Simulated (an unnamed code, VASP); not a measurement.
# SnSe in two plane-wave programs, part 2 of 2

One calculation is typed for both programs; each brings its own data sets. How far apart do they land? The cell is taken from a series of runs on this material, whose earlier steps may have relaxed, scaled, displaced or heated it; both programs get it as it stands.

VASP 6.6.1 and the unnamed code.

So far. Step 5 (VASP: single point, LDA, pair 2): The run ends at a pressure of -2.01 GPa, with forces up to 0.18 eV/Å.

## Step 6: unnamed code: single point, LDA, pair 2

Level of this step: the unnamed code beside VASP: Kohn-Sham DFT, plane waves, LDA (unnamed code).

The same cell, functional (in two slightly different forms), mesh and smearing now go to the unnamed code, which takes its cutoff from its data sets.

The cell is taken from a series of runs on this material, whose earlier steps may have relaxed, scaled, displaced or heated it; both programs get it as it stands.

input.yaml reads:

```yaml
crystal:
  lattice:
    - [11.42, 0.0, 0.0]
    - [0.0, 4.19, 0.0]
    - [0.0, 0.0, 4.46]
  atoms:
    - { symbol: Sn, position: [0.123, 0.25, 0.091] }
    - { symbol: Sn, position: [0.377, 0.75, 0.591] }
    - { symbol: Sn, position: [0.623, 0.25, 0.409] }
    - { symbol: Sn, position: [0.877, 0.75, 0.909] }
    - { symbol: Se, position: [0.357, 0.25, 0.016] }
    - { symbol: Se, position: [0.143, 0.75, 0.516] }
    - { symbol: Se, position: [0.857, 0.25, 0.484] }
    - { symbol: Se, position: [0.643, 0.75, 0.984] }
kpoints:
  mp_grid: { grid: [2, 4, 4] }
  band_path:
    path:
      - [[0.0, 0.0, 0.0], [0.5, 0.0, 0.0], [0.5, 0.5, 0.0], [0.0, 0.5, 0.0], [0.0, 0.0, 0.0], [0.0, 0.0, 0.5], [0.5, 0.0, 0.5], [0.5, 0.5, 0.5], [0.0, 0.5, 0.5], [0.0, 0.0, 0.5]]
      - [[0.5, 0.0, 0.0], [0.5, 0.0, 0.5]]
      - [[0.0, 0.5, 0.0], [0.0, 0.5, 0.5]]
      - [[0.5, 0.5, 0.0], [0.5, 0.5, 0.5]]
    npoints: 10
hamiltonian:
  xc: lda
scf:
  occupations: { method: fermi_dirac, width: 0.02 }
  n_extra_bands: 113
output:
  eigenvalues: true
  fatbands: true
  write_density: true
  write_potential: true
  elf: true
  volumetric_format: npy
```

Command:

```sh
$ dft run input.yaml --threads 3 --pin off --max-ram 92160MiB --backend cuda --devices 1 --max-vram 13GiB --events-out ev --progress --plain --runs-dir out
```

Numbers of over 12 decimals in the logs are rounded to 6 here.

The program printed:

```text
[...]
GPUs: using 1 of 1 available (devices: 1).
[...]
GPU FFT provider: cuFFT
GPU libraries: cuBLAS 13.8.2, cuFFT 12.4.0, cuSOLVER 12.3.4
Crystal: 8 atoms, lattice volume = 213.410 Å³
Basis set: ecut = 420 eV, 4163 PW (Γ)
Bands: 173, of which v1, the nominal top of the filled ones, is band 60 counted from 1 (59 counted from 0)
Symmetry: 8 space group operations
[...]
k-points: 18 of 32
[...]
--- Band table (eV; the first three rows and the last of 18) ---
  k-point 0: bands = [... 56 lower, 7.1859, 7.4843, 7.9244, 8.1352, 9.4266, 11.5923, 11.7052, 11.7430, ... 109 higher]
  k-point 1: bands = [... 56 lower, 7.4575, 7.5936, 8.0601, 8.3603, 9.7435, 10.0552, 10.7475, 10.7510, ... 109 higher]
  k-point 2: bands = [... 56 lower, 7.8778, 7.8778, 8.3369, 8.3369, 9.8845, 9.8845, 10.2340, 10.2340, ... 109 higher]
  k-point 17: bands = [... 56 lower, 7.1694, 7.1694, 7.1694, 7.1694, 11.2693, 11.2693, 11.2693, 11.2693, ... 109 higher]
[key lines of the parts left out:]
SCF converged after 7 iterations
Free energy (F): -45054.537011 eV
Fermi energy:    8.908890 eV
```

Elapsed: 21 s, on 1 × NVIDIA H100 80GB HBM3 (shared by up to 6 runs) with 3 threads of AMD EPYC 7R13 (Zen 3), shared host; peak memory 1.2 GiB.

## Step 7: Side by side

What differs besides the data sets and the points named for the pairs above, as far as they apply: the data sets hold 120 valence electrons in the unnamed code (on its default PAW (the set named soft_2) files) and 80 in VASP. Total energies have different zeros and are not compared.

Compared:

```
              quantity  unnamed  VASP  difference
gap on the k mesh (eV)   1.066  1.046      +0.020
```

A gap on the mesh is an upper bound, since the band edges may lie between its points.

## Step 8: unnamed code: single point, LDA, spin-orbit coupling

With cell and atoms fixed, the geometry can't cause a difference; cores, projectors, grids and the points listed under the comparison can.

The cell is taken from a series of runs on this material, whose earlier steps may have relaxed, scaled, displaced or heated it; both programs get it as it stands.

Changes to input.yaml since step 6:

```diff
@@ -27,9 +27,7 @@
   occupations: { method: fermi_dirac, width: 0.02 }
-  n_extra_bands: 113
+  n_extra_bands: 12
+magnetization:
+  noncollinear: true
+  spin_orbit: true
 output:
   eigenvalues: true
-  fatbands: true
-  write_density: true
-  write_potential: true
-  elf: true
-  volumetric_format: npy
```

The program printed:

```text
[...]
GPUs: using 1 of 1 available (devices: 1).
[...]
non-collinear run that drives no moment, with spin-orbit: no starting moment large enough to seed its density (crystal.atoms[].spin), no starting occupations that ask for one, no magnetisation constraint and no magnetic field, so the semilocal B_xc is pinned to zero
[...]
GPU FFT provider: cuFFT
[...]
k-point 0: bands = [... 116 lower, 7.9424, 7.9424, 8.1615, 8.1615, 9.3985, 9.3985, 11.5327, 11.5327, ... 8 higher]
  k-point 1: bands = [... 116 lower, 8.0528, 8.0528, 8.3924, 8.3924, 9.6647, 9.6647, 10.0649, 10.0649, ... 8 higher]
  k-point 2: bands = [... 116 lower, 8.3381, 8.3381, 8.3381, 8.3381, 9.8063, 9.8063, 9.8063, 9.8063, ... 8 higher]
  k-point 17: bands = [... 116 lower, 7.2023, 7.2023, 7.2023, 7.2023, 11.2100, 11.2100, 11.2100, 11.2100, ... 8 higher]
[key lines of the parts left out:]
SCF converged after 8 iterations
Magnetization: |M| = 0.0000 μB,  M = (+0.0000, +0.0000, +0.0000) μB
Free energy (F): -45063.336306 eV
Fermi energy:    8.906016 eV
```

The job ended after 19 s (1 × NVIDIA H100 80GB HBM3 (shared by up to 6 runs) with 3 threads of AMD EPYC 7R13 (Zen 3), shared host; peak memory 3.3 GiB).

## Step 9: VASP: single point, LDA, spin-orbit coupling

The same cell, functional (in two slightly different forms), mesh and smearing now go to VASP, with its own data sets.

INCAR reads:

```
SYSTEM = SnSe
PREC = Accurate
ENCUT = 400
EDIFF = 1E-06
NELM = 200
ISMEAR = -1
SIGMA = 0.02
LREAL = .FALSE.
ALGO = Normal
GGA = PW92
LNONCOLLINEAR = .TRUE.
MAGMOM = 0 0 0 0 0 0 0 0 0 0 0 0 0 0 0 0 0 0 0 0 0 0 0 0
NBANDS = 98
GGA_COMPAT = .FALSE.
LASPH = .TRUE.
LSORBIT = .TRUE.
LORBIT = 11
LWAVE = .FALSE.
LCHARG = .FALSE.
ISIF = 2
EFERMI = MIDGAP
KPAR = 2
```

POSCAR reads:

```
SnSe
1.0
   11.4200000000      0.0000000000      0.0000000000
    0.0000000000      4.1900000000      0.0000000000
    0.0000000000      0.0000000000      4.4600000000
Sn Se
4 4
Direct
    0.1230000000      0.2500000000      0.0910000000
    0.3770000000      0.7500000000      0.5910000000
    0.6230000000      0.2500000000      0.4090000000
    0.8770000000      0.7500000000      0.9090000000
    0.3570000000      0.2500000000      0.0160000000
    0.1430000000      0.7500000000      0.5160000000
    0.8570000000      0.2500000000      0.4840000000
    0.6430000000      0.7500000000      0.9840000000
```

KPOINTS reads:

```
Automatic mesh
0
Gamma
2 4 4
0 0 0
```

PAW data sets: Sn_d and Se (LDA family, release 64).

Command:

```sh
$ mpirun -np 2 vasp_ncl
```

The program printed:

```text
[... set-up lines as in an earlier step ...]
 entering main loop
       N       E                     dE             d eps       ncg     rms          rms(c)
DAV:   1     0.917020391968E+03    0.91702E+03   -0.30006E+04  3640   0.180E+03
DAV:   2     0.146758461696E+03   -0.77026E+03   -0.74855E+03  3528   0.545E+02
DAV:   3    -0.220484434509E+02   -0.16881E+03   -0.15963E+03  4072   0.212E+02
DAV:   4    -0.382546781905E+02   -0.16206E+02   -0.15756E+02  4102   0.661E+01
[...]
DAV:  11    -0.381828331420E+02    0.17865E-04   -0.37980E-04  4236   0.114E-01    0.237E-02
DAV:  12    -0.381828346240E+02   -0.14820E-05   -0.29203E-05  4496   0.292E-02    0.127E-02
DAV:  13    -0.381828342658E+02    0.35821E-06   -0.85383E-06  3336   0.114E-02
   1 F= -.38182834E+02 E0= -.38182834E+02  d E =-.227284E-11  mag=    -0.0000    -0.0000     0.0000
```

Hardware: 2 MPI ranks of Intel Xeon Platinum 8488C (Sapphire Rapids), shared host.

From OUTCAR (step 9):

```text
  Total        0.0944303     -3.6078365     -4.3483599      0.0000000     -0.0000000      0.0000000
  in kB        0.7089362    -27.0858486    -32.6453314      0.0000000     -0.0000000      0.0000000
  external PRESSURE =     -19.6740813 kB  Pullay stress =       0.0000000 kB

 POSITION                                       TOTAL-FORCE (eV/Angst)
 -----------------------------------------------------------------------------------
      1.40466      1.04750      0.40586        -0.112822     -0.000000      0.125408
      4.30534      3.14250      2.63586         0.112822     -0.000000      0.125408
      7.11466      1.04750      1.82414        -0.112822      0.000000     -0.125408
     10.01534      3.14250      4.05414         0.112822      0.000000     -0.125408
      4.07694      1.04750      0.07136         0.141784     -0.000000     -0.120780
      1.63306      3.14250      2.30136        -0.141784     -0.000000     -0.120780
      9.78694      1.04750      2.15864         0.141784     -0.000000      0.120780
      7.34306      3.14250      4.38864        -0.141784      0.000000      0.120780
 -----------------------------------------------------------------------------------
    total drift:                               -0.000000      0.000000      0.000000

  FREE ENERGIE OF THE ION-ELECTRON SYSTEM (eV)
  ---------------------------------------------------
  free  energy   TOTEN  =       -38.1828342658 eV

  energy  without entropy=      -38.1828342658  energy(sigma->0) =      -38.18283427

 magnetization (x)
# of ion       s       p       d       tot
------------------------------------------
    1        0.000   0.000   0.000   0.000
    2        0.000   0.000   0.000   0.000
    3        0.000   0.000   0.000   0.000
    4        0.000   0.000   0.000   0.000
    5        0.000   0.000   0.000   0.000
    6        0.000   0.000   0.000   0.000
    7        0.000   0.000   0.000   0.000
    8        0.000   0.000   0.000   0.000
--------------------------------------------------
tot          0.000   0.000   0.000   0.000

 magnetization (y)
# of ion       s       p       d       tot
------------------------------------------
    1       -0.000   0.000  -0.000   0.000
    2        0.000  -0.000   0.000  -0.000
    3        0.000  -0.000   0.000  -0.000
    4       -0.000   0.000  -0.000   0.000
    5       -0.000  -0.000   0.000  -0.000
    6        0.000   0.000  -0.000   0.000
    7        0.000   0.000  -0.000   0.000
    8       -0.000  -0.000   0.000  -0.000
--------------------------------------------------
tot          0.000   0.000   0.000   0.000

 magnetization (z)
# of ion       s       p       d       tot
------------------------------------------
    1        0.000   0.000   0.000   0.000
    2        0.000   0.000   0.000   0.000
    3        0.000   0.000   0.000   0.000
    4        0.000   0.000   0.000   0.000
    5        0.000   0.000   0.000   0.000
    6        0.000   0.000   0.000   0.000
    7        0.000   0.000   0.000   0.000
    8        0.000   0.000   0.000   0.000
--------------------------------------------------
tot          0.000   0.000   0.000   0.000

[... 1 part as in an earlier step ...]

[... 2 further parts left out ...]
[key lines of the parts left out:]
E-fermi :   5.5202
```

The run ends at a pressure of -1.97 GPa, with forces up to 0.19 eV/Å.

## Step 10: Differences

What differs besides the data sets and the points named for the pairs above, as far as they apply: spin-orbit coupling enters by fully relativistic files in the unnamed code and inside the spheres in VASP; the data sets hold 120 valence electrons in the unnamed code (on its fully relativistic PAW (standard-fr) files) and 80 in VASP. Total energies have different zeros and are not compared.

Compared:

```
              quantity  unnamed  VASP  difference
gap on the k mesh (eV)   1.006  0.992      +0.014
```

A gap on the mesh is an upper bound, since the band edges may lie between its points.

## Step 11: What came out

| Item | Value |
| --- | --- |
| difference in gap on the k mesh (single point, LDA, pair 1) | 0.020 eV |
| difference in gap on the k mesh (single point, LDA, pair 2) | 0.020 eV |
| difference in gap on the k mesh (single point, LDA, spin-orbit coupling) | 0.014 eV |

The difference in gap on the k mesh is 0.020 eV (single point, LDA, pair 1), within the 0.08 eV picked in this series as the mark of a large difference. The data sets hold unlike numbers of valence electrons (120 in the unnamed code and 80 in VASP), so part of the differences may come from the potentials. Pairs 1 and 2 hold one cell, so they aren't independent. Such differences can come from data sets, numerical settings and the points named under the comparisons, not from the functional's error against experiment.

[Lines on the potential files, build, host, timing and source positions are cut from VASP's logs without a mark.]

[Logs are printed without paths, hosts, clocks, repeated set-up lines and the standing remarks that a program may print on its own settings, such as how far it seeks lower states.]

[Hosts, paths, dates, database ids (printed as entryN), source tags and the programs' standing remarks are cut or masked in the printed files.]

[VASP runs that did not converge can be left out without a line of their own.]
